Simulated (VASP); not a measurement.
# What spin-orbit coupling changes in Lanthanum, part 3 of 4

What does spin-orbit coupling change in Lanthanum, and what does it cost? All runs use PBE. Left out of this account: 1 further run (fields: a reference on another mesh). The start is a cell from a database of measured crystal structures.

VASP 6.6.1, plane waves and PAW; the level of theory is named at each step.

Still holding for the runs below: The k-mesh is coarse for a metal.

So far. Step 3 (Band structure (PBE + SOC)): Of the bands kept, 8 cross the Fermi level on this path (spinor bands, one electron each). Step 4 (Total and projected DOS (PBE)): Of the states within 0.3 eV of the Fermi level, the largest shares in the PAW spheres are La d 33 % and La f 10 %. The rest lies in smaller channels or between the spheres.

## 5. Density of states (PBE + SOC)

This step: PBE, spin-orbit coupling; plane waves and PAW (La) (VASP 6.6.1).

Here the states are counted by energy and projected on the atoms.

INCAR reads:

```
SYSTEM = La
PREC = Accurate
ENCUT = 400
EDIFF = 1E-06
NELM = 100
ISMEAR = -5
SIGMA = 0.05
LREAL = .FALSE.
ALGO = Normal
GGA = PE
LNONCOLLINEAR = .TRUE.
MAGMOM = 0 0 0 0 0 0 0 0 0 0 0 0
NBANDS = 56
GGA_COMPAT = .FALSE.
LASPH = .TRUE.
LSORBIT = .TRUE.
LMAXMIX = 6
LORBIT = 11
LWAVE = .FALSE.
LCHARG = .FALSE.
KPAR = 4
NEDOS = 2001
```

POSCAR reads:

```
La
1.0
    3.7700000000      0.0000000000      0.0000000000
   -1.8850000000      3.2649157723      0.0000000000
    0.0000000000      0.0000000000     12.1590000000
La
4
Direct
    0.0000000000      0.0000000000      0.0000000000
    0.0000000000      0.0000000000      0.5000000000
    0.3333333333      0.6666666667      0.7500000000
    0.6666666667      0.3333333333      0.2500000000
```

KPOINTS reads:

```
Automatic mesh
0
Gamma
8 8 3
0 0 0
```

PAW data sets: La (PBE family, release 64).

Started as:

```
$ mpirun -np 4 vasp_ncl
```

Output:

```text
[... set-up lines as in an earlier step ...]
 entering main loop
       N       E                     dE             d eps       ncg     rms          rms(c)
DAV:   1     0.585418253662E+03    0.58542E+03   -0.12099E+04  2256   0.172E+03
DAV:   2     0.134850817945E+03   -0.45057E+03   -0.43815E+03  3248   0.435E+02
DAV:   3     0.186255741623E+01   -0.13299E+03   -0.13044E+03  3728   0.290E+02
DAV:   4    -0.166701839956E+02   -0.18533E+02   -0.18098E+02  4120   0.118E+02
DAV:   5    -0.198371570060E+02   -0.31670E+01   -0.30430E+01  4472   0.475E+01    0.553E+00
DAV:   6    -0.205421176192E+02   -0.70496E+00   -0.67794E+00  4472   0.231E+01    0.257E+00
DAV:   7    -0.206939451608E+02   -0.15183E+00   -0.14211E+00  4480   0.129E+01    0.845E-01
DAV:   8    -0.207260905475E+02   -0.32145E-01   -0.31234E-01  4480   0.487E+00    0.307E-01
DAV:   9    -0.207332540569E+02   -0.71635E-02   -0.72800E-02  4456   0.305E+00    0.184E-01
DAV:  10    -0.207350089575E+02   -0.17549E-02   -0.18864E-02  4480   0.118E+00    0.105E-01
DAV:  11    -0.207354845951E+02   -0.47564E-03   -0.46875E-03  4472   0.728E-01    0.857E-02
DAV:  12    -0.207356945758E+02   -0.20998E-03   -0.14884E-03  4072   0.353E-01    0.231E-02
DAV:  13    -0.207357201490E+02   -0.25573E-04   -0.40477E-04  4256   0.203E-01    0.676E-03
DAV:  14    -0.207357255661E+02   -0.54171E-05   -0.11178E-04  3264   0.897E-02    0.620E-03
DAV:  15    -0.207357302745E+02   -0.47085E-05   -0.34224E-05  2864   0.535E-02    0.164E-03
DAV:  16    -0.207357315253E+02   -0.12507E-05   -0.10397E-05  2624   0.305E-02    0.424E-04
DAV:  17    -0.207357316618E+02   -0.13658E-06   -0.30494E-06  2512   0.198E-02
   1 F= -.20735732E+02 E0= -.20735732E+02  d E =0.000000E+00  mag=     0.0000     0.0000    -0.0000
 [... a notice as in an earlier step ...]
```

Elapsed: 4.3 min, on 4 MPI ranks of AMD EPYC 7R43, shared host; peak memory 2.4 GiB; 17 min of CPU time.

OUTCAR, selected parts (step 5):

```text
   NELECT =      44.0000    total number of electrons

 E-fermi :   7.8419

 k-point     1 :       0.0000    0.0000    0.0000
  band No.  band energies     occupation
    ...
     36       5.9201      1.00000
     37       5.9209      1.00000
     38       5.9209      1.00000
     39       6.0591      1.00000
     40       6.0591      1.00000
     41       8.2904      0.00000
     42       8.2904      0.00000
     43       8.4126      0.00000
     44       8.4126      0.00000
     45       8.9873      0.00000
    ...

  Total       -0.1589600     -0.1589600     -0.2991581      0.0000000      0.0000000     -0.0000000
  in kB       -1.7017166     -1.7017166     -3.2025809      0.0000000      0.0000000     -0.0000000
  external PRESSURE =      -2.2020047 kB  Pullay stress =       0.0000000 kB

 POSITION                                       TOTAL-FORCE (eV/Angst)
 -----------------------------------------------------------------------------------
      0.00000      0.00000      0.00000        -0.000000      0.000000     -0.000000
      0.00000      0.00000      6.07950         0.000000      0.000000     -0.000000
     -0.00000      2.17661      9.11925         0.000000     -0.000000     -0.000000
      1.88500      1.08831      3.03975        -0.000000      0.000000      0.000000
 -----------------------------------------------------------------------------------
    total drift:                               -0.000000      0.000000      0.000000

  FREE ENERGIE OF THE ION-ELECTRON SYSTEM (eV)
  ---------------------------------------------------
  free  energy   TOTEN  =       -20.7357316618 eV

  energy  without entropy=      -20.7357316618  energy(sigma->0) =      -20.73573166

 Spin-Orbit-Coupling matrix elements
 Ion:    1  E_soc:     -0.5973088
 Ion:    2  E_soc:     -0.5973088
 Ion:    3  E_soc:     -0.5998787
 Ion:    4  E_soc:     -0.5998787

 magnetization (x)
# of ion       s       p       d       f       tot
--------------------------------------------------
    1        0.000   0.000   0.000   0.000   0.000
    2        0.000  -0.000   0.000   0.000   0.000
    3        0.000  -0.000  -0.000   0.000  -0.000
    4       -0.000  -0.000   0.000   0.000  -0.000
--------------------------------------------------
tot         -0.000  -0.000  -0.000   0.000  -0.000

 magnetization (y)
# of ion       s       p       d       f       tot
--------------------------------------------------
    1        0.000   0.000   0.000   0.000   0.000
    2        0.000  -0.000   0.000   0.000   0.000
    3       -0.000   0.000   0.000   0.000   0.000
    4       -0.000   0.000   0.000   0.000   0.000
--------------------------------------------------
tot         -0.000   0.000   0.000   0.000   0.000

 magnetization (z)
# of ion       s       p       d       f       tot
--------------------------------------------------
    1        0.000  -0.000   0.000   0.000   0.000
    2        0.000   0.000   0.000   0.000   0.000
    3        0.000   0.000   0.000   0.000   0.000
    4        0.000   0.000   0.000   0.000   0.000
--------------------------------------------------
tot          0.000  -0.000   0.000   0.000   0.000

[... 9 parts as in an earlier step ...]

[... 8 further parts left out ...]
```

This step gave:

| Item | Value |
| --- | --- |
| SCF cycles | 17 |
| bands | 56 |
| free energy (TOTEN) | -20.74 eV |
| Fermi energy | 7.842 eV |
| pressure | -0.2202 GPa |
| DOS at the Fermi level | 7.817 states/eV/cell |

On-site spin-orbit energy by atom:

| atom | on-site spin-orbit energy (eV) |
| --- | --- |
| La1 | -0.597 |
| La2 | -0.597 |
| La3 | -0.600 |
| La4 | -0.600 |

The density of states has structure finer than the step of the table below, so its rows give means over 0.5 eV, whole bins alone (the curve runs from -12.0 to -0.006 eV). Peaks (eV: height): total -1.20: 8.91, -0.80: 8.30; La d -1.20: 2.64, -1.03: 2.66, -0.80: 2.72, -0.41: 2.38; La s -1.43: 0.437, -0.80: 0.253; La f -0.23: 0.416; La p -1.03: 0.196, -0.80: 0.211, -0.23: 0.223.

States under -12.0 eV and over 0.0 eV are left out. Density of states against energy, zero at the Fermi level; means over each step; values in states/eV/cell:

```csv
energy (eV),total,La d,La s,La f,La p
-3.5,1.3e-5,0,1.4e-6,0,0
-3.0,0.149,2.6e-4,0.0260,0,0.00247
-2.5,0.403,0.00668,0.0659,7.6e-6,0.0121
-2.0,1.10,0.114,0.136,0.00357,0.0360
-1.5,6.18,1.56,0.379,0.0625,0.132
-1.0,7.62,2.38,0.271,0.172,0.173
-0.5,6.25,2.21,0.0873,0.263,0.184
```

The DOS at the Fermi level goes from 7.85 to 7.82 states/eV/cell, a number that is sensitive to the mesh. The run took 4.6 times the core time, with 56 spinor bands against 36. Of the states within 0.3 eV of the Fermi level, the largest shares in the PAW spheres are La d 34 % and La f 8 %. The rest lies in smaller channels or between the spheres.

## 6. Full relaxation (PBE)

This step: PBE; plane waves and PAW (La) (VASP 6.6.1).

Last, the cell itself: ISIF = 3 frees volume, shape and positions, first without the coupling.

INCAR reads:

```
SYSTEM = La
PREC = Accurate
ENCUT = 400
EDIFF = 1E-06
NELM = 100
ISMEAR = -1
SIGMA = 0.05
LREAL = .FALSE.
ALGO = Normal
GGA = PE
NBANDS = 28
LASPH = .TRUE.
LORBIT = 11
LWAVE = .FALSE.
LCHARG = .FALSE.
KPAR = 4
IBRION = 2
NSW = 60
ISIF = 3
EDIFFG = -0.01
```

POSCAR is that of step 5.

KPOINTS is that of step 5.

Started as:

```
$ mpirun -np 4 vasp_std
```

Output:

```text
[... set-up lines as in an earlier step ...]
 entering main loop
       N       E                     dE             d eps       ncg     rms          rms(c)
DAV:   1     0.536004357207E+03    0.53600E+03   -0.12640E+04  1128   0.171E+03
DAV:   2     0.940248010382E+02   -0.44198E+03   -0.43492E+03  1656   0.406E+02
DAV:   3    -0.534063009651E+01   -0.99365E+02   -0.97873E+02  1928   0.237E+02
DAV:   4    -0.174598034266E+02   -0.12119E+02   -0.11785E+02  2104   0.810E+01
DAV:   5    -0.193234090479E+02   -0.18636E+01   -0.17925E+01  2200   0.305E+01    0.490E+00
DAV:   6    -0.195362245139E+02   -0.21282E+00   -0.23892E+00  2160   0.115E+01    0.245E+00
DAV:   7    -0.195605501279E+02   -0.24326E-01   -0.30232E-01  2184   0.435E+00    0.639E-01
DAV:   8    -0.195666888323E+02   -0.61387E-02   -0.36326E-02  2160   0.140E+00    0.218E-01
DAV:   9    -0.195681989354E+02   -0.15101E-02   -0.47221E-03  2128   0.482E-01    0.146E-01
DAV:  10    -0.195694387041E+02   -0.12398E-02   -0.44604E-03  1840   0.419E-01    0.456E-02
DAV:  11    -0.195694234939E+02    0.15210E-04   -0.46934E-04  2208   0.199E-01    0.323E-02
DAV:  12    -0.195694024359E+02    0.21058E-04   -0.77110E-05  2064   0.606E-02    0.188E-02
DAV:  13    -0.195694107717E+02   -0.83357E-05   -0.36520E-05  1912   0.432E-02    0.297E-03
DAV:  14    -0.195694085164E+02    0.22553E-05   -0.25191E-06  1376   0.183E-02    0.372E-03
DAV:  15    -0.195694078564E+02    0.65992E-06   -0.11665E-06  1048   0.154E-02
   1 F= -.19569408E+02 E0= -.19543694E+02  d E =-.195694E+02
 curvature:   0.00 expect dE= 0.000E+00 dE for cont linesearch  0.000E+00
 trial: gam= 0.00000 g(F)=  0.517E-47 g(S)=  0.902E-03 ort = 0.000E+00 (trialstep = 0.100E+01)
 search vector abs. value=  0.902E-03
 bond charge predicted
       N       E                     dE             d eps       ncg     rms          rms(c)
DAV:   1    -0.195787044479E+02   -0.92959E-02   -0.26909E-01  1780   0.397E+00    0.445E-01
DAV:   2    -0.195716732709E+02    0.70312E-02   -0.24595E-02  1908   0.166E+00    0.205E-01
DAV:   3    -0.195698552575E+02    0.18180E-02   -0.11168E-02  1616   0.783E-01    0.451E-02
DAV:   4    -0.195698901049E+02   -0.34847E-04   -0.10549E-03  1976   0.281E-01    0.182E-02
DAV:   5    -0.195699107193E+02   -0.20614E-04   -0.10495E-04  2112   0.692E-02    0.171E-02
DAV:   6    -0.195699309488E+02   -0.20230E-04   -0.43040E-05  2024   0.413E-02    0.948E-03
DAV:   7    -0.195699332410E+02   -0.22921E-05   -0.98214E-06  1672   0.286E-02    0.102E-03
DAV:   8    -0.195699326786E+02    0.56237E-06   -0.42435E-07   848   0.119E-02
   2 F= -.19569933E+02 E0= -.19544322E+02  d E =-.524822E-03
 trial-energy change:   -0.000525  1 .order   -0.000524   -0.000902   -0.000146
 step:   1.1931(harm=  1.1931)  dis= 0.00000  next Energy=   -19.569946 (dE=-0.538E-03)
 bond charge predicted
       N       E                     dE             d eps       ncg     rms          rms(c)
DAV:   1    -0.195702771504E+02   -0.34391E-03   -0.10085E-02  1772   0.765E-01    0.870E-02
DAV:   2    -0.195700039628E+02    0.27319E-03   -0.94440E-04  1900   0.326E-01    0.394E-02
DAV:   3    -0.195699365230E+02    0.67440E-04   -0.41124E-04  1608   0.152E-01    0.851E-03
DAV:   4    -0.195699404134E+02   -0.38904E-05   -0.38048E-05  1976   0.549E-02    0.366E-03
DAV:   5    -0.195699419650E+02   -0.15516E-05   -0.22573E-06  1136   0.129E-02    0.264E-03
DAV:   6    -0.195699440716E+02   -0.21066E-05   -0.78723E-07   848   0.148E-02    0.848E-04
DAV:   7    -0.195699442706E+02   -0.19900E-06   -0.55390E-07   836   0.131E-02
   3 F= -.19569944E+02 E0= -.19544351E+02  d E =-.536414E-03
 curvature:  -0.60 expect dE=-0.283E-05 dE for cont linesearch -0.459E-08
 trial: gam= 0.00233 g(F)=  0.107E-46 g(S)=  0.474E-05 ort = 0.264E-05 (trialstep = 0.104E+01)
 search vector abs. value=  0.476E-05
 reached required accuracy - stopping structural energy minimisation
```

Run time: 2 min. Hardware: 4 MPI ranks; peak memory 0.93 GiB.

From OUTCAR (step 6):

```text
   k-points           NKPTS =     20   k-points in BZ     NKDIM =     20   number of bands    NBANDS=     28

   NELECT =      44.0000    total number of electrons

 E-fermi :   7.8751

 k-point     1 :       0.0000    0.0000    0.0000
  band No.  band energies     occupation
    ...
     16      -7.9934      2.00000
     17       4.6812      2.00000
     18       5.9920      2.00000
     19       5.9993      2.00000
     20       6.1199      2.00000
     21       8.3655      0.00011
     22       8.4879      0.00001
     23       9.1167      0.00000
     24       9.1180      0.00000
     25       9.1306      0.00000
    ...

  Total        0.0089959      0.0089959     -0.0152035      0.0000000      0.0000000     -0.0000000
  in kB        0.0969584      0.0969584     -0.1638644      0.0000000      0.0000000     -0.0000000
  external PRESSURE =       0.0100174 kB  Pullay stress =       0.0000000 kB

 POSITION                                       TOTAL-FORCE (eV/Angst)
 -----------------------------------------------------------------------------------
      0.00000      0.00000      0.00000        -0.000000      0.000000      0.000000
      0.00000      0.00000      6.06342        -0.000000      0.000000      0.000000
     -0.00000      2.17213      9.09513         0.000000      0.000000     -0.000000
      1.88112      1.08606      3.03171        -0.000000     -0.000000      0.000000
 -----------------------------------------------------------------------------------
    total drift:                               -0.000000      0.000000      0.000000

  FREE ENERGIE OF THE ION-ELECTRON SYSTEM (eV)
  ---------------------------------------------------
  free  energy   TOTEN  =       -19.5699442706 eV

  energy  without entropy=      -19.5187583521  energy(sigma->0) =      -19.54435131

 reached required accuracy - stopping structural energy minimisation

[... 7 parts as in an earlier step ...]

[... 9 further parts left out ...]
```

CONTCAR:

```
La
   1.00000000000000
     3.7622317794290492    0.0000000000000000   -0.0000000000000000
    -1.8811158897145246    3.2581882959431541    0.0000000000000000
     0.0000000000000000    0.0000000000000000   12.1268361547126471
  La
     4
Direct
     0.0000000000000000    0.0000000000000000    0.0000000000000000
     0.0000000000000000    0.0000000000000000    0.5000000000000000
     0.3333333332999970    0.6666666667000030    0.7500000000000000
     0.6666666667000030    0.3333333332999970    0.2500000000000000
```

The run keeps the 24 symmetry operations of its start, so it cannot find a distortion of lower symmetry.

The steps of the relaxation:

```
step  energy less that of the first step (eV)  largest force (eV/Å)  pressure (GPa)  volume (Å³)
   1                                   0.0000                0.0000           -0.17       149.66
   2                                  -0.0005                0.0000           -0.03       148.81
   3                                  -0.0005                0.0000            0.00       148.65
```

```csv
"conventional cell, symmetrised",before,after,change
a (Å),3.770,3.762,-0.2 %
b (Å),3.770,3.762,-0.2 %
c (Å),12.159,12.127,-0.3 %
volume (Å³/atom),37.42,37.16,-0.7 %
```

Final coordinates:

```
La
1.0
     3.76223    0.00000    0.00000
    -1.88112    3.25819    0.00000
     0.00000    0.00000   12.12684
La
4
Direct
  0.00000 0.00000 0.00000
  0.00000 0.00000 0.50000
  0.33333 0.66667 0.75000
  0.66667 0.33333 0.25000
```

This step gave:

```
bands                           : 28
free energy (TOTEN)             : -19.57 eV
energy at zero smearing         : -19.54 eV
Fermi energy                    : 7.875 eV
pressure                        : 0.001002 GPa
SCF cycles over all ionic steps : 30
```

It ends with forces that vanish by symmetry and a pressure of 0.00 GPa.

(Part 3 of 4 ends here.)

[Lines on the potential files, build, host, timing and source positions are cut from VASP's logs without a mark.]

[Logs are printed without paths, hosts, clocks, repeated set-up lines and the standing remarks that a program may print on its own settings, such as how far it seeks lower states.]

[Hosts, paths, dates, database ids (printed as entryN), source tags and the programs' standing remarks are cut or masked in the printed files.]

[A measured line is paired with the nearest computed mode of its activity, which favours agreement.]

[In band tables of VASP the shares of atoms and orbitals are scaled to a sum of 1 inside the atoms' spheres.]
